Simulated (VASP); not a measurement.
# LaB2Rh3 (P6/mmm) in VASP: elastic constants with LDA

Aim: the elastic constants of LaB2Rh3 with LDA.

Program: VASP 6.6.1. These are calculated values, not measurements. Logs are shortened: lines on timing, memory, paths and dates and some standing lists are left out, and cuts for length are marked.

### 1 The cell of the first run

Symmetry: P6/mmm, No. 191, hexagonal system. Conventional cell: a = 5.410 Å, b = 5.410 Å, c = 3.095 Å, α = 90.00°, β = 90.00°, γ = 120.00°. Within 4.1 Å of La (site symmetry 6/mmm) lie 2 La at 3.10 Å and 12 Rh at 3.12 Å and 6 B at 3.12 Å. B (site symmetry -6m2) has 6 Rh at 2.20 Å within 2.9 Å. Rh (site symmetry mmm) has 4 B at 2.20 Å and 4 Rh at 2.71 Å within 2.9 Å.

### 2 Elastic constants, LDA

INCAR

```
PREC = Accurate
ENCUT = 600
EDIFF = 1E-8
ISMEAR = 1
SIGMA = 0.25
LREAL = F
LASPH = T
NELM = 80
ALGO = Normal
ISIF = 3
LWAVE = F
LCHARG = F
GGA = CA
NBANDS = 40
IBRION = 6
NFREE = 2
POTIM = 0.015
NSW = 1
KPAR = 4
```

KPOINTS

```
regular mesh
0
Gamma
  6 6 8
```

POSCAR

```
LaB2Rh3
1.0
    5.4102926089      0.0000000000      0.0000000000
   -2.7051463044      4.6854508412      0.0000000000
    0.0000000000      0.0000000000      3.0954662630
La B Rh
1 2 3
Direct
    0.0000000000      0.0000000000      0.0000000000
    0.3333333333      0.6666666667      0.0000000000
    0.6666666667      0.3333333333      0.0000000000
    0.5000000000      0.0000000000      0.5000000000
    0.5000000000      0.5000000000      0.5000000000
    0.0000000000      0.5000000000      0.5000000000
```

Potentials or basis: VASP PAW LDA potentials, release 64 (La, B, Rh_pv).

Launch:

```console
$ cat potpaw_LDA.64/La/POTCAR potpaw_LDA.64/B/POTCAR potpaw_LDA.64/Rh_pv/POTCAR > POTCAR
$ mpirun -np 4 vasp_std > vasp.out
```

OUTCAR:

```text
PREC = Accurate
   ENCUT = 600
   EDIFF = 1E-8
   ISMEAR = 1
   LREAL = F
   LASPH = T
   NELM = 80
   ISIF = 3
   GGA = CA
   IBRION = 6
   NFREE = 2
   POTIM = 0.015
   NSW = 1

 ion  position               nearest neighbor table
   1  0.000  0.000  0.000-   6 3.12   6 3.12   6 3.12   6 3.12   4 3.12   4 3.12   4 3.12   4 3.12
                             5 3.12   5 3.12   5 3.12   5 3.12
   2  0.333  0.667  0.000-   4 2.20   4 2.20   6 2.20   6 2.20   5 2.20   5 2.20
   3  0.667  0.333  0.000-   4 2.20   4 2.20   6 2.20   6 2.20   5 2.20   5 2.20
   4  0.500  0.000  0.500-   2 2.20   3 2.20   2 2.20   3 2.20   5 2.71   5 2.71   6 2.71   6 2.71
                             1 3.12   1 3.12   1 3.12   1 3.12
   5  0.500  0.500  0.500-   2 2.20   3 2.20   2 2.20   3 2.20   4 2.71   4 2.71   6 2.71   6 2.71
                             1 3.12   1 3.12   1 3.12   1 3.12
   6  0.000  0.500  0.500-   2 2.20   3 2.20   2 2.20   3 2.20   5 2.71   5 2.71   4 2.71   4 2.71
                             1 3.12   1 3.12   1 3.12   1 3.12

  LATTYP: Found a hexagonal cell.
 ALAT       =     5.4102926089
 C/A-ratio  =     0.5721439646

  Lattice vectors:

 A1 = (   5.4102926089,   0.0000000000,   0.0000000000)
 A2 = (  -2.7051463044,   4.6854508412,   0.0000000000)
 A3 = (   0.0000000000,   0.0000000000,   3.0954662630)

Analysis of symmetry for initial positions (statically):
=====================================================================
 Subroutine PRICEL returns:
 Original cell was already a primitive cell.

 Routine SETGRP: Setting up the symmetry group for a
 hexagonal supercell.

 Subroutine GETGRP returns: Found 24 space group operations
 (whereof 24 operations were pure point group operations)
 out of a pool of 24 trial point group operations.

The static configuration has the point symmetry D_6h.

Analysis of symmetry for dynamics (positions and initial velocities):
=====================================================================
 Subroutine PRICEL returns:
 Original cell was already a primitive cell.

 Routine SETGRP: Setting up the symmetry group for a
 hexagonal supercell.

 Subroutine GETGRP returns: Found 24 space group operations
 (whereof 24 operations were pure point group operations)
 out of a pool of 24 trial point group operations.

The dynamic configuration has the point symmetry D_6h.

 Subroutine INISYM returns: Found 24 space group operations
 (whereof 24 operations are pure point group operations),
 and found     1 'primitive' translations

----------------------------------------------------------------------------------------

                                     Primitive cell

  volume of cell :      78.4690

  direct lattice vectors                    reciprocal lattice vectors
     5.410292609  0.000000000  0.000000000     0.184832887  0.106713317  0.000000000
    -2.705146304  4.685450841  0.000000000     0.000000000  0.213426634  0.000000000
     0.000000000  0.000000000  3.095466263     0.000000000  0.000000000  0.323053109

  length of vectors
     5.410292609  5.410292609  3.095466263     0.213426634  0.213426634  0.323053109

  position of ions in fractional coordinates (direct lattice)
     0.000000000  0.000000000  0.000000000
     0.333333333  0.666666667  0.000000000
     0.666666667  0.333333333  0.000000000
     0.500000000  0.000000000  0.500000000
     0.500000000  0.500000000  0.500000000
     1.000000000  0.500000000  0.500000000

  ion indices of the primitive-cell ions
   primitive index   ion index
                 1           1
                 2           2
                 3           3
                 4           4
                 5           5
                 6           6

----------------------------------------------------------------------------------------

 KPOINTS: regular mesh

Automatic generation of k-mesh.
 Grid dimensions read from file:
 generate k-points for:    6    6    8

 Generating k-lattice:

  Cartesian coordinates                     Fractional coordinates (reciprocal lattice)
     0.030805481  0.017785553  0.000000000     0.166666667 -0.000000000  0.000000000
     0.000000000  0.035571106  0.000000000     0.000000000  0.166666667  0.000000000
     0.000000000  0.000000000  0.040381639     0.000000000  0.000000000  0.125000000

  Length of vectors
[... 78 lines left out ...]
  Thomas-Fermi vector in A             =   2.623253
   LORBIT       =      0    0 simple, 1 ext, 2 COOP (PROOUT), +10 PAW based schemes
   GGA     = CA    functional components
   LHFCALC =     F    Hartree Fock is set to
   AEXX    =    0.0000 exact exchange contribution
   IVDW    =     0    specifies the selected vdW correction
   LEPSILON=     F    determine dielectric tensor
   LRPA    =     F    only Hartree local field effects (RPA)
 finite differences with symmetry
 non-spin polarized calculation
 Methfessel and Paxton  Order N= 1 SIGMA  =   0.25
  energy-cutoff  :      600.00
  volume of cell :       78.47
 maximum number of plane-waves:      2658
 NGX is ok and might be reduce to    48
   NGX = 21   NGY = 21   NGZ = 13

--------------------------------------- Ionic step        1  -------------------------------------------

 number of electron      62.0000000 magnetization

 Free energy of the ion-electron system (eV)
  ---------------------------------------------------
  ext. energy  EPLUGINS =         0.00000000
  ---------------------------------------------------
  free energy    TOTEN  =       -50.76698349 eV

  energy without entropy =      -50.75805675  energy(sigma->0) =      -50.76400791

------------------------ aborting loop because EDIFF is reached ----------------------------------------

  FORCE on cell =-STRESS in cart. coord.  units (eV):
  Direction    XX          YY          ZZ          XY          YZ          ZX
  --------------------------------------------------------------------------------------
  -------------------------------------------------------------------------------------
  Total        0.1937047      0.1937047      0.1817363      0.0000000      0.0000000      0.0000000
  in kB        3.9550549      3.9550549      3.7106852      0.0000000      0.0000000      0.0000000
  external PRESSURE =       3.8735984 kB  Pullay stress =       0.0000000 kB
[... 101 lines left out ...]
  FREE ENERGIE OF THE ION-ELECTRON SYSTEM (eV)
  ---------------------------------------------------
  free  energy   TOTEN  =       -50.7408389108 eV

  energy  without entropy=      -50.7337844151  energy(sigma->0) =      -50.73848741

[... ionic steps 4 to 24 ...]

--------------------------------------- Ionic step       25  -------------------------------------------

 number of electron      62.0000001 magnetization

------------------------ aborting loop because EDIFF is reached ----------------------------------------
[... 75 lines left out ...]
--------------------------------------- Ionic step       27  -------------------------------------------

 number of electron      61.9999998 magnetization

 Free energy of the ion-electron system (eV)
  ---------------------------------------------------
  ext. energy  EPLUGINS =         0.00000000
  ---------------------------------------------------
  free energy    TOTEN  =       -50.76627065 eV

  energy without entropy =      -50.75733503  energy(sigma->0) =      -50.76329211

 E-fermi :  11.3841     XC(G=0): -13.1842

 val. band max:       11.3434906458   @ k =  -0.1667   0.5000   0.2500
 cond. band min:      11.3926087316   @ k =  -0.0000   0.1667   0.1250
 fundamental gap:      0.0491180858
 Fermi energy:        11.3840971324

 k-point     1 :       0.0000    0.0000    0.0000
  band No.  band energies     occupation
      1     -35.5765      2.00000
      2     -35.1796      2.00000
      3     -35.1794      2.00000
      4     -35.0615      2.00000
      5     -34.9977      2.00000
      6     -34.9975      2.00000
[... 1021 lines left out ...]
     39      14.4907     -0.00000
     40      14.5001     -0.00000

 [... further k-points ...]
[... 5 lines left out ...]
  --------------------------------------------------------------------------------------
  -------------------------------------------------------------------------------------
  Total        0.1941337      0.1951745      0.1844437      0.0000000      0.0000000      0.0000000
  in kB        3.9638149      3.9850644      3.7659651      0.0000000      0.0000000      0.0000000
  external PRESSURE =       3.9049481 kB  Pullay stress =       0.0000000 kB
[... 21 lines left out ...]
  FREE ENERGIE OF THE ION-ELECTRON SYSTEM (eV)
  ---------------------------------------------------
  free  energy   TOTEN  =       -50.7662706498 eV

  energy  without entropy=      -50.7573350294  energy(sigma->0) =      -50.76329211

 INTERNAL STRAIN TENSORS FROM STRAINED CELLS
 ============================================

 INTERNAL STRAIN TENSOR FOR ION    1 for displacements in x,y,z  (eV/Angst):
          X           Y           Z          XY          YZ          ZX
  --------------------------------------------------------------------------------
  x     0.00000    -0.00000    -0.00000     0.00000     0.00000     0.00000
  y    -0.00000     0.00000     0.00000    -0.00000     0.00000     0.00000
  z     0.00000     0.00000     0.00000     0.00000     0.00000     0.00000

 INTERNAL STRAIN TENSORS FROM DISPLACED ATOMS
 ============================================

 INTERNAL STRAIN TENSOR FOR ION    1 for displacements in x,y,z  (eV/Angst):
          X           Y           Z          XY          YZ          ZX
  --------------------------------------------------------------------------------
  x     0.00000     0.00000     0.00000     0.00000     0.00000     0.00000
  y     0.00000     0.00000     0.00000     0.00000     0.00000     0.00000
  z     0.00000     0.00000     0.00000     0.00000     0.00000     0.00000

 INTERNAL STRAIN TENSOR FOR ION    6 for displacements in x,y,z  (eV/Angst):
          X           Y           Z          XY          YZ          ZX
  --------------------------------------------------------------------------------
  x     0.00000     0.00000     0.00000     0.00000     0.00000     0.00000
  y     0.00000     0.00000     0.00000     0.00000     0.00000     0.00000
  z     0.00000     0.00000     0.00000     0.00000     0.00000     0.00000

 Eigenvectors and eigenvalues of the dynamical matrix
 ----------------------------------------------------

   1 f  =   17.762808 THz   111.607011 2PiTHz  592.503482 cm-1    73.461036 meV
             X         Y         Z           dx          dy          dz
      0.000000  0.000000  0.000000    -0.000000   -0.000000    0.000000
     -0.000000  3.123634  0.000000     0.000000    0.000000    0.707107
      2.705146  1.561817  0.000000     0.000000   -0.000000   -0.707107
      2.705146  0.000000  1.547733     0.000000    0.000000    0.000000
      1.352573  2.342725  1.547733     0.000000    0.000000    0.000000
     -1.352573  2.342725  1.547733    -0.000000    0.000000   -0.000000
[... 145 lines left out ...]
  18 f/i=    0.002802 THz     0.017606 2PiTHz    0.093466 cm-1     0.011588 meV
             X         Y         Z           dx          dy          dz
      0.000000  0.000000  0.000000    -0.534913    0.101458    0.000000
     -0.000000  3.123634  0.000000    -0.149261    0.028311    0.000000
      2.705146  1.561817  0.000000    -0.149261    0.028311    0.000000
      2.705146  0.000000  1.547733    -0.459838    0.087250    0.000000
      1.352573  2.342725  1.547733    -0.459978    0.087299    0.000000
     -1.352573  2.342725  1.547733    -0.459950    0.087153    0.000000

--------------------------------------------------------------------------------------------------------

 ELASTIC MODULI CONTR FROM IONIC RELAXATION (kBar)
 Direction    XX          YY          ZZ          XY          YZ          ZX
 --------------------------------------------------------------------------------
 XX          -0.0049      0.0049      0.0000     -0.0000      0.0000     -0.0000
 YY           0.0049     -0.0049     -0.0000     -0.0000      0.0000      0.0000
 ZZ           0.0000     -0.0000     -0.0000      0.0000      0.0000     -0.0000
 XY          -0.0000     -0.0000      0.0000     -0.0049      0.0000      0.0000
 YZ           0.0000      0.0000      0.0000      0.0000      0.0000      0.0000
 ZX          -0.0000      0.0000     -0.0000      0.0000      0.0000     -0.0000
 --------------------------------------------------------------------------------

 TOTAL ELASTIC MODULI (kBar)
 Direction    XX          YY          ZZ          XY          YZ          ZX
 --------------------------------------------------------------------------------
 XX        4043.2766   1164.5972   1986.9734      0.0000     -0.0000      0.0000
 YY        1164.5972   4043.2766   1986.9734      0.0000      0.0000      0.0000
 ZZ        1986.9734   1986.9734   2645.3704      0.0000      0.0000     -0.0000
 XY           0.0000      0.0000      0.0000   1439.3397      0.0000     -0.0000
 YZ          -0.0000      0.0000      0.0000      0.0000   1038.4223      0.0000
 ZX          -0.0000      0.0000     -0.0000     -0.0000      0.0000   1038.4223
 --------------------------------------------------------------------------------
```

Run time: 13 min. Hardware: 4 MPI ranks of Intel Xeon 6975P-C (Granite Rapids), shared host; peak memory 0.65 GiB.

Results:

```
Voigt bulk modulus            : 233 GPa
Highest phonon frequency at Γ : 593 cm⁻¹
```

Phonon frequencies in cm⁻¹ (negative: imaginary):
```csv
q point,frequencies
"(0.000, 0.000, 0.000)",0 0 0 108 123 123 124 130 130 220 220 307 312 312 474 503 503 593
```

Elastic tensor in Voigt notation (GPa, in the Cartesian axes of the cell as first typed):
```
404 116 199   0   0   0
116 404 199   0   0   0
199 199 265   0   0   0
  0   0   0 104   0   0
  0   0   0   0 104   0
  0   0   0   0   0 144
```

Clamped-ion elastic tensor (GPa):
```
404 116 199   0   0   0
116 404 199   0   0   0
199 199 265   0   0   0
  0   0   0 104   0   0
  0   0   0   0 104   0
  0   0   0   0   0 144
```

Caveat: so wide a smearing shifts energies and pressures; spin-orbit coupling is left out, which moves the levels of the heavy elements.
